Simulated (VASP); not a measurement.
# HfPRu (P-62m) in VASP: relaxation of cell and atoms with PBEsol

Aim: the relaxation of cell and atoms of HfPRu with PBEsol.

All numbers are computed with VASP 6.6.1; they aren't measurements. Logs are shortened: lines on timing, memory, paths and dates and some standing lists are left out, and cuts for length are marked.

**1. The cell of the first run**

Symmetry: P-62m, No. 189, hexagonal system. The conventional cell has a = 6.398 Å, b = 6.398 Å, c = 3.767 Å, α = 90.00°, β = 90.00°, γ = 120.00°. Hf (site symmetry m2m) has 5 P at 2.66 to 2.69 Å and 6 Ru at 2.86 to 2.99 Å and 4 Hf at 3.33 Å within 3.5 Å. P (site symmetry -6) has 3 Ru at 2.46 Å and 6 Hf at 2.69 Å within 3.2 Å. P (site symmetry -62m) has 6 Ru at 2.46 Å and 3 Hf at 2.66 Å within 3.2 Å. Ru (site symmetry m2m) has 4 P at 2.46 Å and 2 Ru at 2.73 Å and 6 Hf at 2.86 to 2.99 Å within 3.2 Å.

**2. Relaxation of cell and atoms, PBEsol**

The input, INCAR:

```
  PREC = Accurate
  ENCUT = 600
  EDIFF = 1E-6
  ISMEAR = 0
  SIGMA = 0.1
  LREAL = False
  LASPH = True
  NELM = 80
  ALGO = Normal
  ISIF = 3
  LWAVE = False
  LCHARG = False
  GGA = PS
  IBRION = 2
  NSW = 100
  EDIFFG = -0.005
```

The input, KPOINTS:

```
regular mesh
0
Gamma
  6 6 10
```

The input, POSCAR:

```
HfPRu
1.0
    6.3982067545      0.0000000000      0.0000000000
   -3.1991033772      5.5410095881      0.0000000000
    0.0000000000      0.0000000000      3.7674851200
Hf P Ru
3 3 3
Direct
    0.0000000000      0.5835135600      0.5000000000
    0.4164864400      0.4164864400      0.5000000000
    0.5835135600      0.0000000000      0.5000000000
    0.6666666700      0.3333333300      0.0000000000
    0.3333333300      0.6666666700      0.0000000000
    0.0000000000      0.0000000000      0.5000000000
    0.2464013000      0.0000000000      0.0000000000
    0.7535987000      0.7535987000      0.0000000000
    0.0000000000      0.2464013000      0.0000000000
```

Potentials or basis: VASP PAW PBE potentials, release 64 (Hf_pv, P, Ru_pv).

The run is started by

```
$ cat potpaw_PBE.64/Hf_pv/POTCAR potpaw_PBE.64/P/POTCAR potpaw_PBE.64/Ru_pv/POTCAR > POTCAR
$ mpirun -np 1 vasp_std > vasp.out
```

OUTCAR:

```text
PREC = Accurate
   ENCUT = 600
   EDIFF = 1E-6
   ISMEAR = 0
   LREAL = False
   LASPH = True
   NELM = 80
   ISIF = 3
   GGA = PS
   IBRION = 2
   NSW = 100
   EDIFFG = -0.005

 ion  position               nearest neighbor table
   1  0.000  0.584  0.500-   6 2.66   5 2.69   5 2.69   4 2.69   4 2.69   9 2.86   9 2.86   8 2.99
                             8 2.99   7 2.99   7 2.99   2 3.33   2 3.33   3 3.33   3 3.33
   2  0.416  0.416  0.500-   6 2.66   4 2.69   4 2.69   5 2.69   5 2.69   8 2.86   8 2.86   9 2.99
                             9 2.99   7 2.99   7 2.99   1 3.33   3 3.33   1 3.33   3 3.33
   3  0.584  0.000  0.500-   6 2.66   4 2.69   4 2.69   5 2.69   5 2.69   7 2.86   7 2.86   8 2.99
                             8 2.99   9 2.99   9 2.99   2 3.33   2 3.33   1 3.33   1 3.33
   4  0.667  0.333  0.000-   9 2.46   7 2.46   8 2.46   3 2.69   3 2.69   1 2.69   1 2.69   2 2.69
                             2 2.69
   5  0.333  0.667  0.000-   7 2.46   9 2.46   8 2.46   1 2.69   1 2.69   3 2.69   3 2.69   2 2.69
                             2 2.69
   6  0.000  0.000  0.500-   7 2.46   7 2.46   9 2.46   9 2.46   8 2.46   8 2.46   3 2.66   1 2.66
                             2 2.66
   7  0.246  0.000  0.000-   6 2.46   6 2.46   5 2.46   4 2.46   9 2.73   8 2.73   3 2.86   3 2.86
                             2 2.99   2 2.99   1 2.99   1 2.99
   8  0.754  0.754  0.000-   6 2.46   6 2.46   5 2.46   4 2.46   7 2.73   9 2.73   2 2.86   2 2.86
                             1 2.99   1 2.99   3 2.99   3 2.99
   9  0.000  0.246  0.000-   6 2.46   6 2.46   4 2.46   5 2.46   7 2.73   8 2.73   1 2.86   1 2.86
                             2 2.99   2 2.99   3 2.99   3 2.99

  LATTYP: Found a hexagonal cell.
 ALAT       =     6.3982067545
 C/A-ratio  =     0.5888345383

  Lattice vectors:

 A1 = (   6.3982067545,   0.0000000000,   0.0000000000)
 A2 = (  -3.1991033772,   5.5410095881,   0.0000000000)
 A3 = (   0.0000000000,   0.0000000000,   3.7674851200)

Analysis of symmetry for initial positions (statically):
=====================================================================
 Subroutine PRICEL returns:
 Original cell was already a primitive cell.

 Routine SETGRP: Setting up the symmetry group for a
 hexagonal supercell.

 Subroutine GETGRP returns: Found 12 space group operations
 (whereof 12 operations were pure point group operations)
 out of a pool of 24 trial point group operations.

The static configuration has the point symmetry D_3h.

Analysis of symmetry for dynamics (positions and initial velocities):
=====================================================================
 Subroutine PRICEL returns:
 Original cell was already a primitive cell.

 Routine SETGRP: Setting up the symmetry group for a
 hexagonal supercell.

 Subroutine GETGRP returns: Found 12 space group operations
 (whereof 12 operations were pure point group operations)
 out of a pool of 24 trial point group operations.

The dynamic configuration has the point symmetry D_3h.

 Subroutine INISYM returns: Found 12 space group operations
 (whereof 12 operations are pure point group operations),
 and found     1 'primitive' translations

----------------------------------------------------------------------------------------

                                     Primitive cell

  volume of cell :     133.5669

  direct lattice vectors                    reciprocal lattice vectors
     6.398206755  0.000000000  0.000000000     0.156293793  0.090236263  0.000000000
    -3.199103377  5.541009588  0.000000000     0.000000000  0.180472527  0.000000000
     0.000000000  0.000000000  3.767485120     0.000000000  0.000000000  0.265429051

  length of vectors
     6.398206755  6.398206755  3.767485120     0.180472527  0.180472527  0.265429051

  position of ions in fractional coordinates (direct lattice)
     0.000000000  0.583513560  0.500000000
     0.416486440  0.416486440  0.500000000
     0.583513560  0.000000000  0.500000000
     0.666666670  0.333333330  0.000000000
     0.333333330  0.666666670  0.000000000
     0.000000000  0.000000000  0.500000000
     0.246401300  0.000000000  0.000000000
     0.753598700  0.753598700  0.000000000
     0.000000000  0.246401300  0.000000000

  ion indices of the primitive-cell ions
   primitive index   ion index
                 1           1
                 2           2
                 3           3
                 4           4
                 5           5
                 6           6
                 7           7
                 8           8
                 9           9

----------------------------------------------------------------------------------------

 KPOINTS: regular mesh

Automatic generation of k-mesh.
 Grid dimensions read from file:
 generate k-points for:    6    6   10

 Generating k-lattice:

  Cartesian coordinates                     Fractional coordinates (reciprocal lattice)
     0.026048965  0.015039377  0.000000000     0.166666667  0.000000000  0.000000000
     0.000000000  0.030078754  0.000000000     0.000000000  0.166666667  0.000000000
     0.000000000  0.000000000  0.026542905     0.000000000  0.000000000  0.100000000

  Length of vectors
     0.030078754  0.030078754  0.026542905

  Shift w.r.t. Gamma in fractional coordinates (k-lattice)
     0.000000000  0.000000000  0.000000000

 Subroutine IBZKPT returns following result:
 ===========================================

 Found     42 irreducible k-points:

 Following reciprocal coordinates:
            Coordinates               Weight
  0.000000  0.000000  0.000000      1.000000
  0.166667  0.000000  0.000000      6.000000
  0.333333  0.000000  0.000000      6.000000
  0.500000 -0.000000  0.000000      3.000000
  0.166667  0.166667  0.000000      6.000000
  0.333333  0.166667  0.000000     12.000000
[... 16 lines left out ...]
  0.166667  0.000000  0.300000     12.000000
  0.333333  0.000000  0.300000     12.000000
 [... further k-points ...]
   k-points           NKPTS =     42   k-points in BZ     NKDIM =     42   number of bands    NBANDS=     52
   number of dos      NEDOS =    301   number of ions     NIONS =      9
   total plane-waves  NPLWV =  87480
   dimension x,y,z NGX =    54 NGY =   54 NGZ =   30
   dimension x,y,z NGXF=   108 NGYF=  108 NGZF=   60
   ions per type =               3   3   3
   NGX,Y,Z   is equivalent  to a cutoff of  14.03, 14.03, 13.24 a.u.
   NGXF,Y,Z  is equivalent  to a cutoff of  28.06, 28.06, 26.48 a.u.
 SYSTEM =  unknown system
   PREC   = accura    normal or accurate (medium, high low for compatibility)
   ISTART =      0    job   : 0-new  1-cont  2-samecut
   ICHARG =      2    charge: 1-file 2-atom 10-const
   ISPIN  =      1    spin polarized calculation?
   LNONCOLLINEAR =      F non collinear calculations
   LSORBIT =      F    spin-orbit coupling
   LASPH  =      T    aspherical Exc in radial PAW
   ENCUT  =  600.0 eV  44.10 Ry    6.64 a.u.  12.78 12.78  7.52*2*pi/ulx,y,z
   NELM   =     80;   NELMIN=  2; NELMDL= -5     # of ELM steps
   EDIFF  = 0.1E-05   stopping-criterion for ELM
   LREAL  =      F    real-space projection
   EDIFFG = -.5E-02   stopping-criterion for IOM
   NSW    =    100    number of steps for IOM
   IBRION =      2    ionic relax: 0-MD 1-quasi-New 2-CG
   NFREE  =      1    steps in history (QN), initial steepest desc. (CG)
   ISIF   =      3    stress and relaxation
   ISYM   =      2    0-nonsym 1-usesym 2-fastsym
   POTIM  = 0.5000    time-step for ionic-motion
   TEBEG  =    0.0;   TEEND  =   0.0 temperature during run
   PSTRESS=    0.0 pullay stress
   NELECT =      87.0000    total number of electrons
   NUPDOWN=      -1.0000    fix difference up-down
   EMIN   =  10.00;   EMAX   =-10.00  energy-range for DOS
   EFERMI =   0.00;   METHOD = LEGACY
   ISMEAR =     0;   SIGMA  =   0.10  broadening in eV -4-tet -1-fermi 0-gaus
   EFERMI_NEDOS =   21; number of points for ismear=-14 and -15
   IALGO  =     38    algorithm
   IMIX   =      4    mixing-type and parameters
     AMIX     =   0.40;   BMIX     =  1.00
     AMIX_MAG =   1.60;   BMIX_MAG =  1.00
  volume/ion in A,a.u.               =      14.84       100.15
  Fermi-wavevector in a.u.,A,eV,Ry     =   1.419107  2.681723 27.400276  2.013863
  Thomas-Fermi vector in A             =   2.540162
   LORBIT       =      0    0 simple, 1 ext, 2 COOP (PROOUT), +10 PAW based schemes
   GGA     = PS    functional components
   LHFCALC =     F    Hartree Fock is set to
   AEXX    =    0.0000 exact exchange contribution
   IVDW    =     0    specifies the selected vdW correction
   LEPSILON=     F    determine dielectric tensor
   LRPA    =     F    only Hartree local field effects (RPA)
 conjugate gradient relaxation of ions
 non-spin polarized calculation
 Gauss-broadening in eV      SIGMA  =   0.10
  energy-cutoff  :      600.00
  volume of cell :      133.57
 maximum number of plane-waves:      4498
 NGX is ok and might be reduce to    54
   NGX = 25   NGY = 25   NGZ = 15

--------------------------------------- Ionic step        1  -------------------------------------------

 number of electron      86.9999994 magnetization

 Free energy of the ion-electron system (eV)
  ---------------------------------------------------
  ext. energy  EPLUGINS =         0.00000000
  ---------------------------------------------------
  free energy    TOTEN  =       -89.65790797 eV

  energy without entropy =      -89.62297712  energy(sigma->0) =      -89.64044255

 E-fermi :   9.9042     XC(G=0): -12.8340

 val. band max:        9.9007837278   @ k =   0.0000   0.0000   0.1000
 cond. band min:       9.9048832860   @ k =   0.5000  -0.0000   0.0000
 fundamental gap:      0.0040995582
 Fermi energy:         9.9041618917

 k-point     1 :       0.0000    0.0000    0.0000
  band No.  band energies     occupation
      1     -33.1489      2.00000
      2     -32.9199      2.00000
      3     -32.9199      2.00000
      4     -32.7525      2.00000
      5     -32.7525      2.00000
      6     -32.7044      2.00000
[... 1566 lines left out ...]
  energy  without entropy=      -89.6475617644  energy(sigma->0) =      -89.66473686

--------------------------------------- Ionic step        7  -------------------------------------------

 number of electron      86.9999991 magnetization

 Free energy of the ion-electron system (eV)
  ---------------------------------------------------
  ext. energy  EPLUGINS =         0.00000000
  ---------------------------------------------------
  free energy    TOTEN  =       -89.68192852 eV

  energy without entropy =      -89.64759962  energy(sigma->0) =      -89.66476407

 E-fermi :  10.0957     XC(G=0): -12.9133

 val. band max:       10.0855467011   @ k =   0.0000   0.0000   0.1000
 cond. band min:      10.1005394023   @ k =   0.5000  -0.0000   0.3000
 fundamental gap:      0.0149927012
 Fermi energy:        10.0957267118

 k-point     1 :       0.0000    0.0000    0.0000
  band No.  band energies     occupation
      1     -33.0011      2.00000
      2     -32.7578      2.00000
      3     -32.7578      2.00000
      4     -32.5788      2.00000
      5     -32.5788      2.00000
      6     -32.5306      2.00000
[... 1347 lines left out ...]
  FREE ENERGIE OF THE ION-ELECTRON SYSTEM (eV)
  ---------------------------------------------------
  free  energy   TOTEN  =       -89.6819285199 eV

  energy  without entropy=      -89.6475996179  energy(sigma->0) =      -89.66476407

 reached required accuracy - stopping structural energy minimisation
```

Run time: 15 min. Hardware: 1 thread of Intel Xeon 6975P-C (Granite Rapids), shared host; peak memory 0.5 GiB.

What came out:

```yaml
Free_energy: -89.6819 eV
Relaxed_volume: 14.62 Å³/atom
Relaxed_cell: a = 6.366 Å, b = 6.366 Å, c = 3.749 Å, α = 90.00°, β = 90.00°, γ = 120.00°
Space_group_after_relaxing_to_0.1_Å: P-62m (No. 189)
Energy_gained_by_relaxing: 2.7 meV/atom
Ionic_steps: 7
Pressure_after_relaxing: 0.0 GPa
Largest_force_after_relaxing: 0.005 eV/Å
Band_gap_on_the_k_mesh: zero (an odd number of electrons rules out a gap without spin polarisation)
```

Forces in eV/Å, atoms in the order of the input:
```
Hf  -0.002  0.004  0.000
Hf  -0.002 -0.004  0.000
Hf   0.005  0.000  0.000
P    0.000  0.000  0.000
P    0.000  0.000  0.000
P    0.000  0.000  0.000
Ru   0.002  0.000  0.000
Ru  -0.001 -0.001  0.000
Ru  -0.001  0.001  0.000
```

The path:
| step | energy change (eV) | largest force (eV/Å) | pressure (GPa) | volume (Å³) |
| --- | --- | --- | --- | --- |
| 1 | 0.0000 | 0.1170 | -3.61 | 133.57 |
| 2 | 0.0906 | 0.1231 | 8.72 | 127.21 |
| 3 | -0.0238 | 0.0527 | -0.01 | 131.54 |
| 4 | -0.0238 | 0.0509 | 0.04 | 131.50 |
| 5 | -0.0240 | 0.0059 | 0.03 | 131.52 |
| 6 | -0.0240 | 0.0056 | 0.02 | 131.52 |
| 7 | -0.0240 | 0.0046 | -0.03 | 131.55 |

Final structure:
```yaml
crystal:
  lattice:
    - [6.36559, 0.00000, 0.00000]
    - [-3.18280, 5.51276, 0.00000]
    - [0.00000, 0.00000, 3.74867]
  atoms:
    - { symbol: Hf, position: [0.00000, 0.58374, 0.50000] }
    - { symbol: Hf, position: [0.41626, 0.41626, 0.50000] }
    - { symbol: Hf, position: [0.58374, 0.00000, 0.50000] }
    - { symbol: P, position: [0.66667, 0.33333, 0.00000] }
    - { symbol: P, position: [0.33333, 0.66667, 0.00000] }
    - { symbol: P, position: [0.00000, 0.00000, 0.50000] }
    - { symbol: Ru, position: [0.24580, 0.00000, 0.00000] }
    - { symbol: Ru, position: [0.75420, 0.75420, 0.00000] }
    - { symbol: Ru, position: [0.00000, 0.24580, 0.00000] }
```

Caveat: the PAW data sets were made with another functional, which shifts forces and pressure a little; spin-orbit coupling is left out, which moves the levels of the heavy elements.
